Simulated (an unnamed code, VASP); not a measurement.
# SnS2 (Berndtite-2T) in two plane-wave programs

Aim: how closely do two programs agree when they are given the same cell, functional and k mesh? The cell is taken from a series of runs on this material, whose earlier steps may have relaxed, scaled, displaced or heated it; both programs get it as it stands.

Calculated with the unnamed code; plane waves, with VASP 6.6.1 beside it; PBE with D3(BJ).

## (1) Starting point

It takes space group P-3m1 (No. 164, trigonal). Conventional cell: a = 3.639 Å, b = 3.639 Å, c = 5.868 Å, α = 90.00°, β = 90.00°, γ = 120.00°. Sn has 6 S at 2.57 Å nearest. S has 3 Sn at 2.57 Å nearest. Farther neighbours and most contacts between anions are not listed.

## (2) VASP: relaxation of cell and atoms, PBE with D3(BJ)

The relaxed volume is the usual yardstick between codes: in a stiff, nearly cubic crystal its relative difference is about their pressure difference at one cell divided by the bulk modulus.

Lines of VASP's logs that name or quote its potential files are left out.

INCAR reads:

```
SYSTEM = SnS2
PREC = Accurate
ENCUT = 500
EDIFF = 1E-07
NELM = 120
ISMEAR = 0
SIGMA = 0.01
LREAL = .FALSE.
ALGO = Normal
GGA = PE
IVDW = 12
NBANDS = 19
LORBIT = 11
LWAVE = .FALSE.
LCHARG = .FALSE.
ISIF = 3
IBRION = 2
NSW = 80
EDIFFG = -0.005
LASPH = .TRUE.
GGA_COMPAT = .FALSE.
NELMIN = 4
EFERMI = MIDGAP
KPAR = 2
```

POSCAR reads:

```
SnS2
1.0
    3.6390000000      0.0000000000      0.0000000000
   -1.8195000000      3.1514660000      0.0000000000
    0.0000000000      0.0000000000      5.8680000000
Sn S
1 2
Direct
    0.0000000000      0.0000000000      0.0000000000
    0.3333333333      0.6666666667      0.2515199387
    0.6666666667      0.3333333333      0.7484800613
```

KPOINTS reads:

```
Automatic mesh
0
Gamma
9 9 6
0 0 0
```

Potentials, in the order of the species: Sn_d and S (PBE family, release 64).

Command:

```console
$ mpirun -np 2 vasp_std
```

Numbers of over 12 decimals in the logs are rounded to 6 here.

The program printed:

```text
[banner, memory and clock lines left out]
running    2 mpi-ranks, on    1 nodes
 distrk:  each k-point on    1 cores,    2 groups
 distr:  one band on    1 cores,    1 groups

 POSCAR found type information on POSCAR SnS
 POSCAR found :  2 types and       3 ions
 LDA part: xc-table for (Slater+PW92), standard interpolation
 POSCAR, INCAR and KPOINTS ok, starting setup
 FFT: planning ... GRIDC
 FFT: planning ... GRID_SOFT
 FFT: planning ... GRID
 WAVECAR not read
 entering main loop
       N       E                     dE             d eps       ncg     rms          rms(c)
DAV:   1     0.208491600977E+03    0.20849E+03   -0.12288E+04  2379   0.159E+03
DAV:   2     0.107018759012E+02   -0.19779E+03   -0.19112E+03  2524   0.402E+02
DAV:   3    -0.127675124223E+02   -0.23469E+02   -0.22652E+02  2890   0.120E+02
DAV:   4    -0.136232988066E+02   -0.85579E+00   -0.85423E+00  2961   0.238E+01
DAV:   5    -0.136453402716E+02   -0.22041E-01   -0.22039E-01  3395   0.391E+00    0.886E+00
DAV:   6    -0.131681608855E+02    0.47718E+00   -0.10032E+00  3586   0.112E+01    0.638E+00
DAV:   7    -0.131428042704E+02    0.25357E-01   -0.30079E-01  2934   0.356E+00    0.206E+00
DAV:   8    -0.131420491894E+02    0.75508E-03   -0.28508E-02  3154   0.170E+00    0.667E-01
DAV:   9    -0.131424296419E+02   -0.38045E-03   -0.28306E-03  2771   0.409E-01    0.166E-01
DAV:  10    -0.131424194157E+02    0.10226E-04   -0.37947E-04  3116   0.142E-01    0.769E-02
DAV:  11    -0.131424707118E+02   -0.51296E-04   -0.76542E-05  2578   0.548E-02    0.207E-02
DAV:  12    -0.131424713105E+02   -0.59864E-06   -0.34677E-06  3119   0.134E-02    0.154E-02
DAV:  13    -0.131424732054E+02   -0.18949E-05   -0.38269E-06  2569   0.144E-02    0.498E-03
DAV:  14    -0.131424732133E+02   -0.79312E-08   -0.95471E-08  2407   0.229E-03
   1 F= -.14132515E+02 E0= -.14132515E+02  d E =-.141325E+02
[... from here on, the cycles between the ionic steps are left out ...]
   2 F= -.14133896E+02 E0= -.14133896E+02  d E =-.138041E-02
   3 F= -.14136964E+02 E0= -.14136964E+02  d E =-.444834E-02
   4 F= -.14137408E+02 E0= -.14137408E+02  d E =-.444922E-03
   5 F= -.14137541E+02 E0= -.14137541E+02  d E =-.577716E-03
   6 F= -.14137696E+02 E0= -.14137696E+02  d E =-.154974E-03
   7 F= -.14138028E+02 E0= -.14138028E+02  d E =-.486728E-03
   8 F= -.14138221E+02 E0= -.14138221E+02  d E =-.679705E-03
   9 F= -.14138240E+02 E0= -.14138240E+02  d E =-.699006E-03
  10 F= -.14138160E+02 E0= -.14138160E+02  d E =0.804605E-04
 trial-energy change:    0.000080  1 .order    0.000084   -0.000081    0.000249
 step:   0.7070(harm=  0.6732)  dis= 0.00007  next Energy=   -14.138251 (dE=-0.105E-04)
 bond charge predicted
       N       E                     dE             d eps       ncg     rms          rms(c)
DAV:   1    -0.131517864242E+02   -0.34208E-02   -0.21625E-02  3023   0.221E+00    0.191E-01
DAV:   2    -0.131510849436E+02    0.70148E-03   -0.14130E-03  3086   0.574E-01    0.837E-02
DAV:   3    -0.131508828172E+02    0.20213E-03   -0.58359E-04  3107   0.360E-01    0.226E-02
DAV:   4    -0.131508756592E+02    0.71581E-05   -0.39213E-05  2455   0.541E-02    0.124E-02
DAV:   5    -0.131508705051E+02    0.51541E-05   -0.25507E-06  3657   0.224E-02    0.562E-03
DAV:   6    -0.131508692046E+02    0.13005E-05   -0.47559E-07  2494   0.780E-03    0.856E-04
DAV:   7    -0.131508692821E+02   -0.77451E-07   -0.26347E-08  1241   0.230E-03
  11 F= -.14138251E+02 E0= -.14138251E+02  d E =-.108367E-04
 curvature:  -0.35 expect dE=-0.191E-05 dE for cont linesearch -0.386E-07
 trial: gam= 0.24627 g(F)=  0.195E-05 g(S)=  0.348E-05 ort =-0.184E-05 (trialstep = 0.233E+01)
 search vector abs. value=  0.640E-05
 reached required accuracy - stopping structural energy minimisation
```

OUTCAR, selected parts (step 2):

```text
ion  position               nearest neighbor table
   1  0.000  0.000  0.000-   2 2.57   3 2.57   3 2.57   2 2.57   3 2.57   2 2.57
   2  0.333  0.667  0.252-   1 2.57   1 2.57   1 2.57
   3  0.667  0.333  0.748-   1 2.57   1 2.57   1 2.57

  LATTYP: Found a hexagonal cell.
 ALAT       =     3.6390000000
 C/A-ratio  =     1.6125309151

 Subroutine GETGRP returns: Found 12 space group operations
 (whereof 12 operations were pure point group operations)

The static configuration has the point symmetry D_3d.

 Found     62 irreducible k-points:

   k-points           NKPTS =     62   k-points in BZ     NKDIM =     62   number of bands    NBANDS=     19

   dimension x,y,z NGX =    28 NGY =   28 NGZ =   48
   dimension x,y,z NGXF=    56 NGYF=   56 NGZF=   96

   ENCUT  =  500.0 eV  36.75 Ry    6.06 a.u.   6.63  6.63 10.70*2*pi/ulx,y,z

   NELECT =      26.0000    total number of electrons

 k-points in reciprocal lattice and weights: Automatic mesh
   0.00000000  0.00000000  0.00000000       0.002
   0.11111111  0.00000000  0.00000000       0.012
   0.22222222  0.00000000  0.00000000       0.012
   0.33333333  0.00000000  0.00000000       0.012
   0.44444444  0.00000000  0.00000000       0.012
   0.11111111  0.11111111  0.00000000       0.012
   0.22222222  0.11111111  0.00000000       0.025
   0.33333333  0.11111111  0.00000000       0.025
   0.44444444  0.11111111  0.00000000       0.012
[...]
0.33333333  0.22222222  0.50000000       0.025
   0.33333333  0.33333333  0.50000000       0.004

 Edisp (eV)   -0.98979

 average (electrostatic) potential at core
       1-101.7399       2 -85.7009       3 -85.7009

 E-fermi :   5.4926

 k-point     1 :       0.0000    0.0000    0.0000
  band No.  band energies     occupation
    ...
      9       4.1377      2.00000
     10       4.1377      2.00000
     11       4.3732      2.00000
     12       4.3732      2.00000
     13       4.8708      2.00000
     14       6.6060      0.00000
     15       8.3924      0.00000
     16      10.1894      0.00000
     17      10.1894      0.00000
     18      13.8467      0.00000
    ...

 k-point     2 :       0.1111    0.0000    0.0000
  band No.  band energies     occupation
    ...
      9       3.0331      2.00000
     10       3.6773      2.00000
     11       3.8916      2.00000
     12       4.5913      2.00000
     13       4.8682      2.00000
     14       7.3013      0.00000
     15       8.9963      0.00000
     16       9.9222      0.00000
     17      10.4220      0.00000
     18      13.3023      0.00000
    ...

 k-point     3 :       0.2222    0.0000    0.0000
  band No.  band energies     occupation
    ...
      9       1.6072      2.00000
     10       2.8544      2.00000
     11       3.0592      2.00000
     12       4.6461      2.00000
     13       4.7114      2.00000
     14       7.4778      0.00000
     15       9.3574      0.00000
     16      10.7707      0.00000
     17      10.8010      0.00000
     18      12.1258      0.00000
    ...

 Edisp (eV)   -0.98738

  Total       0.00002     0.00002     0.01470     0.00000     0.00000     0.00000
  in kB       0.00040     0.00040     0.34889     0.00000     0.00000     0.00000
  external pressure =        0.12 kB  Pullay stress =        0.00 kB

  energy-cutoff  :      500.00
  volume of cell :       67.52
      direct lattice vectors                 reciprocal lattice vectors
     3.667401645  0.000000000 -0.000000000     0.272672616  0.157427631 -0.000000000
    -1.833700822  3.176062536  0.000000000    -0.000000000  0.314855261 -0.000000000
    -0.000000000  0.000000000  5.796548358     0.000000000 -0.000000000  0.172516459

 POSITION                                       TOTAL-FORCE (eV/Angst)
 -----------------------------------------------------------------------------------
      0.00000      0.00000     -0.00000        -0.000000     -0.000000     -0.000000
     -0.00000      2.11738      1.47755        -0.000000      0.000000      0.004500
      1.83370      1.05869      4.31900         0.000000     -0.000000     -0.004500
 -----------------------------------------------------------------------------------
    total drift:                               -0.000000     -0.000000     -0.000000

  FREE ENERGIE OF THE ION-ELECTRON SYSTEM (eV)
  ---------------------------------------------------
  free  energy   TOTEN  =       -14.1382511276 eV

  energy  without entropy=      -14.1382511276  energy(sigma->0) =      -14.13825113

 reached required accuracy - stopping structural energy minimisation

 total charge
# of ion       s       p       d       tot
------------------------------------------
    1        1.022   1.031  10.139  12.193
    2        1.367   2.333   0.000   3.700
    3        1.367   2.333   0.000   3.700
--------------------------------------------------
tot          3.756   5.698  10.139  19.593

[... 3 further parts left out ...]
```

CONTCAR:

```
SnS2
   1.00000000000000
     3.6674016448107527    0.0000000000000000   -0.0000000000000000
    -1.8337008224053764    3.1760625355066314    0.0000000000000000
    -0.0000000000000000    0.0000000000000002    5.7965483581741228
  Sn              S
     1     2
Direct
     0.0000000000000000    0.0000000000000000    0.0000000000000000
     0.3333333332999970    0.6666666667000030    0.2549015331221908
     0.6666666667000030    0.3333333332999970    0.7450984668778091
```

The run keeps the 12 symmetry operations of its start, so it cannot find a distortion of lower symmetry.

## (3) the unnamed code: relaxation of cell and atoms, PBE with D3(BJ)

The unnamed code runs on its default PAW (the set named soft_2) files.

The same cell, functional, mesh and smearing now go to the unnamed code, which takes its cutoff from its data sets.

input.yaml reads:

```yaml
crystal:
  lattice:
    - [3.6389997434, 0.0, 0.0]
    - [-1.8194998717, 3.1514662222, 0.0]
    - [0.0, 0.0, 5.868]
  atoms:
    - { symbol: Sn, position: [0.0, 0.0, 0.0] }
    - { symbol: S, position: [0.3333333333, 0.6666666667, 0.2515199417] }
    - { symbol: S, position: [0.6666666667, 0.3333333333, 0.7484800583] }
kpoints:
  mp_grid: { grid: [9, 9, 6] }
hamiltonian:
  xc: pbe
  dispersion: d3bj
scf:
  occupations: { method: gaussian, width: 0.01 }
output:
  forces: true
  stress: true
  eigenvalues: true
relax:
  adjacent_minimum: "off"
  f_tol: 0.001
  max_steps: 60
  cell: { stress_tol: 0.01 }
```

Command:

```console
$ dft run input.yaml --threads 4 --pin off --max-ram 9216MiB --backend cpu --events-out ev --progress --plain --runs-dir out
```

The program printed:

```text
Engine: dft, aarch64-unknown-linux-gnu
Pseudopotentials: kind: paw
Pseudopotential: Sn, paw, valence charge 14, recommended cutoff 420 eV (normal), Sn.paw
Pseudopotential: S, paw, valence charge 6, recommended cutoff 420 eV (normal), S.paw
Functional definition: PBE
  parameter kappa = 0.804
  parameter beta = 0.066725
  exchange = pbe_x(kappa = kappa, mu = beta*pi^2/3)
  correlation = pbe_c(beta = beta)
Crystal: 3 atoms, lattice volume = 67.295 Å³
Basis set: ecut = 420 eV, 1315 PW (Γ), exchange–correlation on 50×50×80 points (8 copies of the dense FFT grid, shifted against one another)
Bands: 17, of which v1, the nominal top of the filled ones, is band 13 counted from 1 (12 counted from 0)
Symmetry: 12 space group operations
Space group: P-3m1 (ITA 164), of the structure as read, at distance tolerance 4.1e-5 Å
k-points: 62 of 486
Non-local potential: Sn, projectors of the file, l = 0: 2, l = 1: 2, l = 2: 2, l = 3: 2
Non-local potential: S, projectors of the file, l = 0: 2, l = 1: 2, l = 2: 2
PAW form: soft (Blöchl's): semilocal exchange-correlation on the pseudo side does not see the compensation charge
PAW one-centre angular grid: Sn, 590 points (default); XC on 64 Gauss nodes
PAW one-centre angular grid: S, 110 points (default); XC on 64 Gauss nodes
Initial density: superposition of atomic densities (neutral atoms: chi_scale 0, normalization atom), corrected by the library's trained network
Initial wavefunctions: pseudopotential atomic-orbital guess
Functional: x = pbe(κ = 0.804, μ = 0.219515), c = pbe(β = 0.066725)
SCF iter   1: F=—  HF=-7830.393701 eV  |F-HF|=—  |Δ(HF+E_count)|=         —  Δρ=1.13e-3  dr2=7.52e-4  ethr=1.77e-3  ⟨swp⟩=6.5  Hψ=6312  notcnv=0
preconditioner: auto → Resta (q_TF=auto, 2.328 Å⁻¹)  ε∞=3.1  [insulator: Δε(μ)=1.381 eV  Ē_g=16.110 eV  σ=0.010 eV  W_gap=1.00  n_scr=22 (ndim 8)  ℏωp=23.1 eV  f_vac=0.021  D(μ)=0.00/eV (n_scr^D=0)  ε∞_Penn≈3.1]
SCF iter   2: F=—  HF=-7830.392990 eV  |F-HF|=—  |Δ(HF+E_count)|=   7.11e-4  Δρ=6.09e-4  dr2=2.59e-4  ethr=2.89e-6  ⟨swp⟩=2.0  Hψ=2603  notcnv=0
SCF iter   3: F=—  HF=-7830.393163 eV  |F-HF|=—  |Δ(HF+E_count)|=   1.73e-4  Δρ=3.69e-4  dr2=6.30e-5  ethr=9.95e-7  ⟨swp⟩=2.0  Hψ=2110  notcnv=0
SCF iter   4: F=—  HF=-7830.393210 eV  |F-HF|=—  |Δ(HF+E_count)|=   4.66e-5  Δρ=1.50e-4  dr2=1.10e-5  ethr=2.42e-7  ⟨swp⟩=2.0  Hψ=1472  notcnv=0
SCF iter   5: F=—  HF=-7830.393209 eV  |F-HF|=—  |Δ(HF+E_count)|=   1.12e-6  Δρ=6.79e-5  dr2=4.44e-6  ethr=4.22e-8  ⟨swp⟩=2.0  Hψ=1860  notcnv=0
SCF iter   6: F=—  HF=-7830.393207 eV  |F-HF|=—  |Δ(HF+E_count)|=   1.43e-6  Δρ=2.91e-5  dr2=6.46e-7  ethr=1.71e-8  ⟨swp⟩=2.9  Hψ=1870  notcnv=0
SCF iter   7: F=-7830.393207 eV  HF=-7830.393207 eV  |F-HF|=3.40e-8  |Δ(HF+E_count)|=   2.37e-7  Δρ=7.22e-6  dr2=3.79e-8  ethr=3.85e-10  ⟨swp⟩=3.0  Hψ=4419  notcnv=0
SCF 1 converged in 7 iterations: F = -7830.393207 eV  dr2 = 3.79e-8
  greatest PAW one-centre occupation: 0.993 electrons in one spin orbital (limit 2), on the Sn atom at site 0 (counted from 0), in its partial waves of l = 2
relax step   1: F+E_penalty+E_count = -7830.39320717 eV  Δ(F+E_penalty+E_count) = +0.000e0 eV  max|allowed force component| = 1.562e-1 eV/Å  Δτ_max = 0.0000 Å  P = +1.394 GPa  Ω = 67.295 Å³  (7 SCF iters, dr2 threshold 1.00e-7 eV, accepted)
[...]
relax step   2: F+E_penalty+E_count = -7830.39824460 eV  Δ(F+E_penalty+E_count) = -5.037e-3 eV  max|allowed force component| = 5.553e-2 eV/Å  Δτ_max = 0.0127 Å  P = -0.628 GPa  Ω = 68.462 Å³  energy of the carried Pulay correction = -3.213e-4 eV  (5 SCF iters, dr2 threshold 3.00e-7 eV, accepted)
[...]
relax step   3: F+E_penalty+E_count = -7830.39951715 eV  Δ(F+E_penalty+E_count) = -1.273e-3 eV  max|allowed force component| = 2.124e-2 eV/Å  Δτ_max = 0.0048 Å  P = -0.067 GPa  Ω = 67.795 Å³  energy of the carried Pulay correction = -1.383e-4 eV  (4 SCF iters, dr2 threshold 3.00e-7 eV, accepted)
[...]
relax step   4: F+E_penalty+E_count = -7830.39956465 eV  Δ(F+E_penalty+E_count) = -4.750e-5 eV  max|allowed force component| = 1.415e-2 eV/Å  Δτ_max = 0.0024 Å  P = +0.033 GPa  Ω = 67.792 Å³  energy of the carried Pulay correction = -1.375e-4 eV  (4 SCF iters, dr2 threshold 8.23e-8 eV, accepted)
[...]
relax step   5: F+E_penalty+E_count = -7830.39960709 eV  Δ(F+E_penalty+E_count) = -4.244e-5 eV  max|allowed force component| = 9.078e-4 eV/Å  Δτ_max = 0.0023 Å  P = +0.004 GPa  Ω = 67.730 Å³  energy of the carried Pulay correction = -1.204e-4 eV  (4 SCF iters, dr2 threshold 1.25e-8 eV, accepted)
[...]
relax step   6: F+E_penalty+E_count = -7830.39973028 eV  Δ(F+E_penalty+E_count) = -1.232e-4 eV  max|allowed force component| = 8.155e-4 eV/Å  Δτ_max = 0.0000 Å  P = +0.002 GPa  Ω = 67.730 Å³  stress off target by 6.96e-3 GPa  SCF on the basis re-selected at this cell (its energy is not comparable with the rows above)  (6 SCF iters)
basis re-selected at this cell: Δ(F+E_penalty+E_count) = -1.232e-4 eV, ΔP = -0.001 GPa vs the last step (what re-selecting the basis moved, of the pressure what is left beyond the Pulay correction that the steps carried, after the strain that the cell walked since its last selection, with what the two solves' SCF thresholds leave and, on support functions, any second-order correction that the steps lacked; it is no m [...]
SCF converged after 6 iterations
Free energy (F): -7830.399730 eV
Harris-Foulkes:  -7830.399730 eV  (|F-HF|=1.82e-12)
Internal energy: -7830.399730 eV  (E = F + TS)
E sigma→0 (E₀):  -7830.399730 eV
Fermi energy:    7.289310 eV
--- Per-component energies (eV) ---
  E_band       = -117.189224
  E_kinetic    = 400.578721
  E_local      = -1543.268271  (includes V_loc(G=0)·N_el)
  E_nonlocal   = 27.023714
  E_hartree    = 821.087726
  E_xc         = -574.775688
  E_vxc        = -268.844057  (∫ρ·V_xc dr)
  E_paw        = -5343.181832  (= ΣΔE_a)
  E_vpaw       = -374.854762  (= ΣTr[D̂ρ^β])
  E_aug_tail   = 0.000003  (compensation charges beyond the density's cutoff)
  E_ewald      = -1616.879843
  E_disp       = -0.984260  (pairwise vdW)
  E_smearing   = -0.000000  (= −TS)
  E_closure    = 0.000000  (closes the sum)
  Σ components = -7830.399730   (vs F -7830.399730, Δ=0.00e0)
--- Forces (eV/Å), atoms counted from 1 ---
  atom   1  Sn    -0.00000000     0.00000000     0.00000000
  atom   2  S      0.00000000     0.00000000     0.00081554
  atom   3  S      0.00000000    -0.00000000    -0.00081554
  max |Σ_I F_I| component: 5.55e-17 eV/Å
--- Stress (GPa, compression-positive) ---
        0.006870       0.000000       0.000000
        0.000000       0.006870       0.000000
        0.000000       0.000000      -0.006958
  P = ⅓ Tr σ = 0.0023 GPa (0.023 kbar)
--- Band table (eV; the first three rows and the last of 62) ---
  k-point 0: bands = [... 9 lower, 5.9321, 6.1707, 6.1707, 6.6711, 8.3756, 10.1771, 11.9665, 11.9665]
  k-point 1: bands = [... 9 lower, 5.8950, 6.0869, 6.2225, 6.2225, 8.8103, 10.2002, 11.8871, 11.8871]
  k-point 2: bands = [... 9 lower, 5.8443, 5.8443, 6.3033, 6.3033, 9.3798, 10.2401, 11.7372, 11.7372]
  k-point 61: bands = [... 9 lower, 2.5206, 3.0158, 6.2943, 6.2943, 9.5862, 11.8695, 11.8695, 13.5388]
--- Relaxed structure (5 steps of the walk, 5 accepted, 1 SCFs on fresh bases) ---
  F+E_penalty+E_count = -7830.39973028 eV   max|allowed force component| = 8.155e-4 eV/Å   (the final SCF, on the basis selected at the relaxed cell)
  cell:  # Å, volume = 67.7300 Å³
    - [3.669176, 0, 0]
    - [-1.834588, 3.177599, 0]
    - [0, 0, 5.809159]
  atoms:
    - { symbol: Sn, position: [0, 0, -1.970828761618731e-19] }
    - { symbol: S, position: [0.333333, 0.666667, 0.254480] }
    - { symbol: S, position: [0.666667, 0.333333, 0.745520] }
```

It took 6.2 s on 4 threads of Arm Neoverse V2, shared host; peak memory 0.4 GiB.

The column dr2 measures how far the density is from self-consistency, as an energy; F and HF (Harris–Foulkes) agree once it is small.

## (4) Comparison

Known differences besides the potentials themselves: the cutoff is 420 eV in the unnamed code and 500 eV in VASP; the unnamed code adds a Pulay correction to the stress that steers its cell, VASP none. Total energies have different zeros and are not compared.

The two programs side by side:

```tsv
quantity	unnamed code	VASP	difference
volume (Å³)	67.73	67.52	+0.31 %
edge a after relaxation, in the typed setting (Å)	3.669	3.667	+0.05 %
edge c after relaxation, in the typed setting (Å)	5.809	5.796	+0.22 %
```

## (5) Outcome

| Property | Result |
| --- | --- |
| difference in volume (relaxation of cell and atoms, PBE with D3(BJ)) | 0.31 % |

What this shows: The difference in volume is 0.31 % (relaxation of cell and atoms, PBE with D3(BJ)), within the 1.2 % picked in this series as the mark of a large difference, as far as the stopping tolerances let one tell. Such differences can come from data sets, numerical settings and the points named under the comparisons, not from the functional's error against experiment.

[Lines on the potential files, build, host, timing and source positions are cut from VASP's logs without a mark.]

[Logs are printed without paths, hosts, clocks, repeated set-up lines and the standing remarks that a program may print on its own settings, such as how far it seeks lower states.]

[Hosts, paths, dates, database ids (printed as entryN), source tags and the programs' standing remarks are cut or masked in the printed files.]

[VASP runs that did not converge can be left out without a line of their own.]
